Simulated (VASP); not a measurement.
A calculation with VASP 6.6.1 of KFeN (native input, structure from a POSCAR):

INCAR

```
SYSTEM = KFeN
PREC = Accurate
ENCUT = 500
EDIFF = 1E-7
ISMEAR = 0
SIGMA = 0.02
LREAL = .False.
LASPH = .True.
NELM = 120
ALGO = Normal
ISIF = 2
LWAVE = .False.
LCHARG = .False.
ISPIN = 2
MAGMOM = 3 0 0
LORBIT = 11
LMAXMIX = 4
GGA = RP
```

Contents of KPOINTS:

```
Automatic mesh
0
Gamma
  10 10 10
  0 0 0
```

Contents of POSCAR:

```
KFeN
1.0
    1.5408392697      0.8896039671      5.5102646925
   -1.5408392697      0.8896039671      5.5102646925
    0.0000000000     -1.7792079342      5.5102646925
Fe K N
1 1 1
Direct
    0.5358186700      0.5358186700      0.5358186700
    0.0289740000      0.0289740000      0.0289740000
    0.2272630000      0.2272630000      0.2272630000
```

Potentials or basis: VASP PAW PBE potentials, release 64 (Fe, K_pv, N).

Command:

```console
$ cat potpaw_PBE.64/Fe/POTCAR potpaw_PBE.64/K_pv/POTCAR potpaw_PBE.64/N/POTCAR > POTCAR
$ mpirun -np 1 vasp_std > vasp.out
```

The cell comes from a database or a generator and needn't be the stable form of this composition.

Q: Write the same calculation in another form: ASE script, structure typed inline.

A: As run:

The input run.py:

```python
from ase import Atoms
from ase.calculators.vasp import Vasp
from ase.dft.bandgap import bandgap

atoms = Atoms(
    ['Fe', 'K', 'N'],
    cell=[[1.5408392697, 0.8896039671, 5.5102646925], [-1.5408392697, 0.8896039671, 5.5102646925], [0.0, -1.7792079342, 5.5102646925]],
    scaled_positions=[[0.53581867, 0.53581867, 0.53581867], [0.028974, 0.028974, 0.028974], [0.227263, 0.227263, 0.227263]],
    pbc=True,
)
atoms.set_initial_magnetic_moments([3.0, 0.0, 0.0])
calc = Vasp(
    directory='calc',
    xc='rpbe',
    pp='PBE',
    setups='minimal',
    prec='Accurate',
    encut=500,
    ediff=1e-07,
    ismear=0,
    sigma=0.02,
    lreal=False,
    lasph=True,
    nelm=150,
    algo='Normal',
    isif=2,
    lwave=False,
    lcharg=False,
    ispin=2,
    lorbit=11,
    lmaxmix=4,
    kpts=[10, 10, 10],
    gamma=True,
)
atoms.calc = calc

print('energy (eV):', atoms.get_potential_energy())
print('free energy (eV):', atoms.get_potential_energy(force_consistent=True))
print('forces (eV/A):')
print(atoms.get_forces())
print('stress (eV/A^3, Voigt):', atoms.get_stress())
print('Fermi level (eV):', calc.get_fermi_level())
print('moment (muB):', atoms.get_magnetic_moment())
print('site moments (muB):', atoms.get_magnetic_moments())
gap, top, bottom = bandgap(calc)
print('band gap (eV):', gap, 'from (spin, k, band)', top, 'to', bottom)
```

Potentials or basis: VASP PAW PBE potentials, release 64 (Fe, K_pv, N).

Run with:

```sh
$ python run.py
```

Both were run:

|  | native input, structure from a POSCAR | ASE script, structure typed inline |
| --- | --- | --- |
| Pressure | 4.6 GPa | 4.6 GPa |
| Largest force | 0.179 eV/Å | 0.179 eV/Å |
| Band gap on the k mesh | 0.45 eV, indirect (least direct gap 0.88 eV) | 0.45 eV, indirect (least direct gap 0.88 eV) |
| Net moment | 0.00 μB per cell | 0.00 μB per cell |
| Valence electrons inside the program's atomic spheres | Fe 7.54; K 6.59; N 3.67 | Fe 7.54; K 6.59; N 3.67 |

Keys that steer only the numerical path or the files written may differ.

Caveat: the starting moments collapsed, and a magnetic state may lie lower; the PAW data sets were made with another functional, which shifts forces and pressure a little.

Time and hardware: of two timed runs behind this (RPBE single point; inputs of 3 atoms), the shorter took 5.2 min of wall time and the longer 6 min, on one MPI rank of Intel Xeon 6975P-C (Granite Rapids). The hosts were shared with other jobs, which can slow a run.
